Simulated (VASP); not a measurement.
# YbGe2Pd2 (I4/mmm) in VASP: single point with r2SCAN

Aim: the single point of YbGe2Pd2 with r2SCAN.

All numbers are computed with VASP 6.6.1; they aren't measurements. Logs are shortened: lines on timing, memory, paths and dates and some standing lists are left out, and cuts for length are marked.

**1. The crystal as given**

The structure is tetragonal, space group I4/mmm (No. 139). Conventional cell: a = 4.316 Å, b = 4.316 Å, c = 10.075 Å, α = 90.00°, β = 90.00°, γ = 90.00°. Around Yb (site symmetry 4/mmm) lie 10 Ge at 3.30 to 3.78 Å and 8 Pd at 3.32 Å. Around Ge (site symmetry 4mm) lie 4 Pd at 2.50 Å and 1 Ge at 2.52 Å. Pd (site symmetry -4m2) is surrounded by 4 Ge at 2.50 Å.

**2. Single point, r2SCAN**

POSCAR reads:

```
YbGe2Pd2
1.0
    0.0000000000      4.3156410000      0.0000000000
    4.3156410000      0.0000000000      0.0000000000
    2.1578210000      2.1578210000     -5.0373150000
Yb Ge Pd
1 2 2
Direct
    0.0000000000      0.0000000000      0.0000000000
    0.3750000000      0.3750000000      0.2500000000
    0.6250000000      0.6250000000      0.7500000000
    0.7500000000      0.2500000000      0.5000000000
    0.2500000000      0.7500000000      0.5000000000
```

INCAR.step1 reads:

```
SYSTEM = YbGe2Pd2
ALGO = Normal
EDIFF = 1E-4
ENCUT = 520
GGA = PE
ISMEAR = -1
LASPH = .TRUE.
LCHARG = .FALSE.
LREAL = .FALSE.
LWAVE = .TRUE.
NBANDS = 44
NELM = 60
PREC = Accurate
SIGMA = 0.1
```

INCAR.step2 reads:

```
SYSTEM = YbGe2Pd2
ALGO = Normal
EDIFF = 1E-6
ENCUT = 520
ISIF = 2
ISMEAR = -1
ISTART = 1
LASPH = .TRUE.
LCHARG = .FALSE.
LMIXTAU = .TRUE.
LREAL = .FALSE.
LWAVE = .FALSE.
METAGGA = R2SCAN
NBANDS = 44
NELM = 60
PREC = Accurate
SIGMA = 0.1
```

KPOINTS reads:

```
k-points
0
G
  6 6 6
  0 0 0
```

Potentials or basis: VASP PAW PBE potentials, release 64 (Yb, Ge_d, Pd).

The run is started by

```console
cat potpaw_PBE.64/Yb/POTCAR potpaw_PBE.64/Ge_d/POTCAR potpaw_PBE.64/Pd/POTCAR > POTCAR
cp INCAR.step1 INCAR
mpirun -np 1 vasp_std > vasp.out
cp INCAR.step2 INCAR
mpirun -np 1 vasp_std > vasp.out
```

OUTCAR:

```text
SYSTEM = YbGe2Pd2
   EDIFF = 1E-6
   ENCUT = 520
   ISIF = 2
   ISMEAR = -1
   ISTART = 1
   LASPH = .TRUE.
   LREAL = .FALSE.
   METAGGA = R2SCAN
   NELM = 60
   PREC = Accurate

 ion  position               nearest neighbor table
   1  0.000  0.000  0.000-   3 3.30   2 3.30   3 3.30   2 3.30   2 3.30   3 3.30   3 3.30   2 3.30
                             4 3.32   5 3.32   5 3.32   4 3.32   5 3.32   4 3.32   5 3.32   4 3.32
   2  0.375  0.375  0.250-   5 2.50   4 2.50   4 2.50   5 2.50   3 2.52   1 3.30   1 3.30   1 3.30
                             1 3.30
   3  0.625  0.625  0.750-   5 2.50   4 2.50   4 2.50   5 2.50   2 2.52   1 3.30   1 3.30   1 3.30
                             1 3.30
   4  0.750  0.250  0.500-   2 2.50   3 2.50   3 2.50   2 2.50   5 3.05   5 3.05   5 3.05   5 3.05
                             1 3.32   1 3.32   1 3.32   1 3.32
   5  0.250  0.750  0.500-   2 2.50   3 2.50   3 2.50   2 2.50   4 3.05   4 3.05   4 3.05   4 3.05
                             1 3.32   1 3.32   1 3.32   1 3.32

  LATTYP: Found a body centered tetragonal cell.
 ALAT       =     4.3156410000
 C/A-ratio  =     2.3344457984

  Lattice vectors:

 A1 = (  -2.1578210000,   2.1578200000,   5.0373150000)
 A2 = (   2.1578200000,  -2.1578210000,   5.0373150000)
 A3 = (   2.1578210000,   2.1578210000,  -5.0373150000)

Analysis of symmetry for initial positions (statically):
=====================================================================
 Subroutine PRICEL returns:
 Original cell was already a primitive cell.

 Routine SETGRP: Setting up the symmetry group for a
 body centered tetragonal supercell.

 Subroutine GETGRP returns: Found 16 space group operations
 (whereof 16 operations were pure point group operations)
 out of a pool of 16 trial point group operations.

The static configuration has the point symmetry D_4h.

Analysis of symmetry for dynamics (positions and initial velocities):
=====================================================================
 Subroutine PRICEL returns:
 Original cell was already a primitive cell.

 Routine SETGRP: Setting up the symmetry group for a
 body centered tetragonal supercell.

 Subroutine GETGRP returns: Found 16 space group operations
 (whereof 16 operations were pure point group operations)
 out of a pool of 16 trial point group operations.

The dynamic configuration has the point symmetry D_4h.

 Subroutine INISYM returns: Found 16 space group operations
 (whereof 16 operations are pure point group operations),
 and found     1 'primitive' translations

----------------------------------------------------------------------------------------

                                     Primitive cell

  volume of cell :      93.8188

  direct lattice vectors                    reciprocal lattice vectors
     0.000000000  4.315641000  0.000000000     0.000000000  0.231715289  0.099259251
     4.315641000  0.000000000  0.000000000     0.231715289  0.000000000  0.099259251
     2.157821000  2.157821000 -5.037315000     0.000000000  0.000000000 -0.198518457

  length of vectors
     4.315641000  4.315641000  5.889560709     0.252080094  0.252080094  0.198518457

  position of ions in fractional coordinates (direct lattice)
     0.000000000  0.000000000  0.000000000
     0.375000000  0.375000000  0.250000000
     0.625000000  0.625000000  0.750000000
     0.750000000  0.250000000  0.500000000
     0.250000000  0.750000000  0.500000000

  ion indices of the primitive-cell ions
   primitive index   ion index
                 1           1
                 2           2
                 3           3
                 4           4
                 5           5

----------------------------------------------------------------------------------------

 KPOINTS: k-points

Automatic generation of k-mesh.
 Grid dimensions read from file:
 generate k-points for:    6    6    6

 Generating k-lattice:

  Cartesian coordinates                     Fractional coordinates (reciprocal lattice)
     0.000000000  0.038619215  0.016543209     0.166666667  0.000000000  0.000000000
     0.038619215  0.000000000  0.016543209     0.000000000  0.166666667  0.000000000
     0.000000000  0.000000000 -0.033086409     0.000000000  0.000000000  0.166666667

  Length of vectors
     0.042013349  0.042013349  0.033086409

  Shift w.r.t. Gamma in fractional coordinates (k-lattice)
     0.000000000  0.000000000  0.000000000

 Subroutine IBZKPT returns following result:
 ===========================================

 Found     30 irreducible k-points:

 Following reciprocal coordinates:
            Coordinates               Weight
  0.000000  0.000000  0.000000      1.000000
  0.166667  0.000000 -0.000000      8.000000
  0.333333  0.000000  0.000000      8.000000
  0.500000  0.000000 -0.000000      4.000000
  0.166667  0.166667 -0.000000      8.000000
  0.333333  0.166667  0.000000     16.000000
[... 16 lines left out ...]
 -0.333333 -0.333333  0.166667      4.000000
 -0.166667 -0.333333  0.166667     16.000000
 [... further k-points ...]
   k-points           NKPTS =     30   k-points in BZ     NKDIM =     30   number of bands    NBANDS=     44
   number of dos      NEDOS =    301   number of ions     NIONS =      5
   total plane-waves  NPLWV =  49152
   dimension x,y,z NGX =    32 NGY =   32 NGZ =   48
   dimension x,y,z NGXF=    64 NGYF=   64 NGZF=   96
   ions per type =               1   2   2
   NGX,Y,Z   is equivalent  to a cutoff of  12.33, 12.33, 13.55 a.u.
   NGXF,Y,Z  is equivalent  to a cutoff of  24.65, 24.65, 27.10 a.u.
 SYSTEM =  YbGe2Pd2
   PREC   = accura    normal or accurate (medium, high low for compatibility)
   ISTART =      1    job   : 0-new  1-cont  2-samecut
   ICHARG =      0    charge: 1-file 2-atom 10-const
   ISPIN  =      1    spin polarized calculation?
   LNONCOLLINEAR =      F non collinear calculations
   LSORBIT =      F    spin-orbit coupling
   LASPH  =      T    aspherical Exc in radial PAW
   ENCUT  =  520.0 eV  38.22 Ry    6.18 a.u.   8.02  8.02 10.95*2*pi/ulx,y,z
   NELM   =     60;   NELMIN=  2; NELMDL=  0     # of ELM steps
   EDIFF  = 0.1E-05   stopping-criterion for ELM
   LREAL  =      F    real-space projection
   EDIFFG = 0.1E-04   stopping-criterion for IOM
   NSW    =      0    number of steps for IOM
   IBRION =     -1    ionic relax: 0-MD 1-quasi-New 2-CG
   NFREE  =      0    steps in history (QN), initial steepest desc. (CG)
   ISIF   =      2    stress and relaxation
   ISYM   =      2    0-nonsym 1-usesym 2-fastsym
   POTIM  = 0.5000    time-step for ionic-motion
   TEBEG  =    0.0;   TEEND  =   0.0 temperature during run
   PSTRESS=    0.0 pullay stress
   NELECT =      72.0000    total number of electrons
   NUPDOWN=      -1.0000    fix difference up-down
   EMIN   =  10.00;   EMAX   =-10.00  energy-range for DOS
   EFERMI =   0.00;   METHOD = LEGACY
   ISMEAR =    -1;   SIGMA  =   0.10  broadening in eV -4-tet -1-fermi 0-gaus
   EFERMI_NEDOS =   21; number of points for ismear=-14 and -15
   IALGO  =     38    algorithm
   IMIX   =      4    mixing-type and parameters
     AMIX     =   0.40;   BMIX     =  1.00
     AMIX_MAG =   1.60;   BMIX_MAG =  1.00
  volume/ion in A,a.u.               =      18.76       126.62
  Fermi-wavevector in a.u.,A,eV,Ry     =   1.498842  2.832400 30.565846  2.246526
  Thomas-Fermi vector in A             =   2.610549
   LORBIT       =      0    0 simple, 1 ext, 2 COOP (PROOUT), +10 PAW based schemes
   METAGGA = R2SCAN    functional components
   LHFCALC =     F    Hartree Fock is set to
   AEXX    =    0.0000 exact exchange contribution
   IVDW    =     0    specifies the selected vdW correction
   LEPSILON=     F    determine dielectric tensor
   LRPA    =     F    only Hartree local field effects (RPA)
 non-spin polarized calculation
  energy-cutoff  :      520.00
  volume of cell :       93.82
 maximum number of plane-waves:      2548
   NGX = 17   NGY = 17   NGZ = 21

 number of electron      71.9999997 magnetization

 Free energy of the ion-electron system (eV)
  ---------------------------------------------------
  ext. energy  EPLUGINS =         0.00000000
  ---------------------------------------------------
  free energy    TOTEN  =      -113.11328207 eV

  energy without entropy =     -112.94480782  energy(sigma->0) =     -113.02904494

 E-fermi :   6.5582     XC(G=0): -12.6416

 val. band max:        6.5380484999   @ k =  -0.3333   0.0000   0.1667
 cond. band min:       6.6094612811   @ k =  -0.3333   0.1667  -0.0000
 fundamental gap:      0.0714127812
 Fermi energy:         6.5581565772

 k-point     1 :       0.0000    0.0000    0.0000
  band No.  band energies     occupation
      1     -46.7616      2.00000
      2     -18.7008      2.00000
      3     -18.6413      2.00000
      4     -18.6413      2.00000
      5     -18.5674      2.00000
      6     -18.5600      2.00000
[... 36 lines left out ...]
     43      11.7061      0.00000
     44      11.8160      0.00000

 k-point     2 :       0.1667    0.0000   -0.0000
  band No.  band energies     occupation
      1     -46.7615      2.00000
      2     -18.7017      2.00000
      3     -18.6401      2.00000
      4     -18.6398      2.00000
      5     -18.5683      2.00000
      6     -18.5645      2.00000
[... 36 lines left out ...]
     43      12.0222      0.00000
     44      12.3193      0.00000

 k-point     3 :       0.3333    0.0000    0.0000
  band No.  band energies     occupation
      1     -46.7612      2.00000
      2     -18.7034      2.00000
      3     -18.6362      2.00000
      4     -18.6345      2.00000
      5     -18.5866      2.00000
      6     -18.5711      2.00000
[... 36 lines left out ...]
     43      12.2596      0.00000
     44      12.7210      0.00000

 k-point     4 :       0.5000    0.0000   -0.0000
  band No.  band energies     occupation
      1     -46.7610      2.00000
      2     -18.7042      2.00000
      3     -18.6331      2.00000
      4     -18.6290      2.00000
      5     -18.5993      2.00000
      6     -18.5737      2.00000
[... 882 lines left out ...]
     43      11.7649      0.00000
     44      12.0574      0.00000

 k-point    23 :      -0.3333   -0.3333    0.1667
  band No.  band energies     occupation
      1     -46.7607      2.00000
      2     -18.7021      2.00000
      3     -18.6533      2.00000
      4     -18.6416      2.00000
      5     -18.5713      2.00000
      6     -18.5686      2.00000
[... 36 lines left out ...]
     43      12.4021      0.00000
     44      12.4777      0.00000

 k-point    24 :      -0.1667   -0.3333    0.1667
  band No.  band energies     occupation
      1     -46.7610      2.00000
      2     -18.7030      2.00000
      3     -18.6459      2.00000
      4     -18.6311      2.00000
      5     -18.5839      2.00000
      6     -18.5710      2.00000
[... 36 lines left out ...]
     43      12.1065      0.00000
     44      12.3695      0.00000

 [... further k-points ...]
[... 5 lines left out ...]
  --------------------------------------------------------------------------------------
  -------------------------------------------------------------------------------------
  Total       -0.7731775     -0.7731775     -0.7393876     -0.0000000      0.0000001      0.0000001
  in kB      -13.2038336    -13.2038336    -12.6267909     -0.0000000      0.0000013      0.0000013
  external PRESSURE =     -13.0114860 kB  Pullay stress =       0.0000000 kB

 VOLUME and BASIS-vectors are now :
 -----------------------------------------------------------------------------
  energy-cutoff  :      520.00
  volume of cell :       93.82
      direct lattice vectors                 reciprocal lattice vectors
     0.000000000  4.315641000  0.000000000     0.000000000  0.231715289  0.099259251
     4.315641000  0.000000000  0.000000000     0.231715289  0.000000000  0.099259251
     2.157821000  2.157821000 -5.037315000     0.000000000  0.000000000 -0.198518457

 POSITION                                       TOTAL-FORCE (eV/Angst)
 -----------------------------------------------------------------------------------
      0.00000      0.00000      0.00000        -0.000000     -0.000000      0.000000
      2.15782      2.15782     -1.25933        -0.000000     -0.000000      0.274392
      4.31564      4.31564     -3.77799         0.000000      0.000000     -0.274392
      2.15782      4.31564     -2.51866         0.000000     -0.000000      0.000000
      4.31564      2.15782     -2.51866         0.000000      0.000000      0.000000
 -----------------------------------------------------------------------------------
    total drift:                                0.000000     -0.000000     -0.000000

  FREE ENERGIE OF THE ION-ELECTRON SYSTEM (eV)
  ---------------------------------------------------
  free  energy   TOTEN  =      -113.1132820688 eV

  energy  without entropy=     -112.9448078199  energy(sigma->0) =     -113.02904494
```

Run time: 10 min. Hardware: 1 thread of Intel Xeon Platinum 8488C (Sapphire Rapids), shared host; peak memory 0.33 GiB.

What came out:

```yaml
Free_energy: -113.1133 eV
Pressure: -1.3 GPa
Largest_force: 0.274 eV/Å
Band_gap_on_the_k_mesh: none (metal or under the smearing width)
```

Forces on the atoms (eV/Å):
```
Yb   0.000  0.000  0.000
Ge   0.000  0.000  0.274
Ge   0.000  0.000 -0.274
Pd   0.000  0.000  0.000
Pd   0.000  0.000  0.000
```

Levels at points of the mesh, in eV from the Fermi level:
```
           k point  band 32  band 33  band 34  band 35  band 36  band 37  band 38  band 39  band 40  band 41
(0.00, 0.00, 0.00)    -0.49    -0.45    -0.44    -0.44    -0.43     0.86     1.90     1.90     2.93     4.24
(0.50, 0.00, 0.00)    -0.45    -0.45    -0.43    -0.40     0.13     1.86     2.47     2.82     3.61     3.92
(0.50, 0.50, 0.00)    -0.49    -0.48    -0.47    -0.45    -0.45    -0.44    -0.42     3.13     3.78     5.25
(0.00, 0.00, 0.50)    -0.45    -0.45    -0.34    -0.34     1.06     1.55     2.93     3.15     4.00     4.05
```

Caveat: the PAW data sets were made with another functional, which shifts forces and pressure a little; the cell's inner coordinates are idealised or old, which leaves forces on the atoms; without U or exact exchange the f levels are misplaced, which can shift volumes. Spin-orbit coupling is left out, which matters for the levels of Yb.
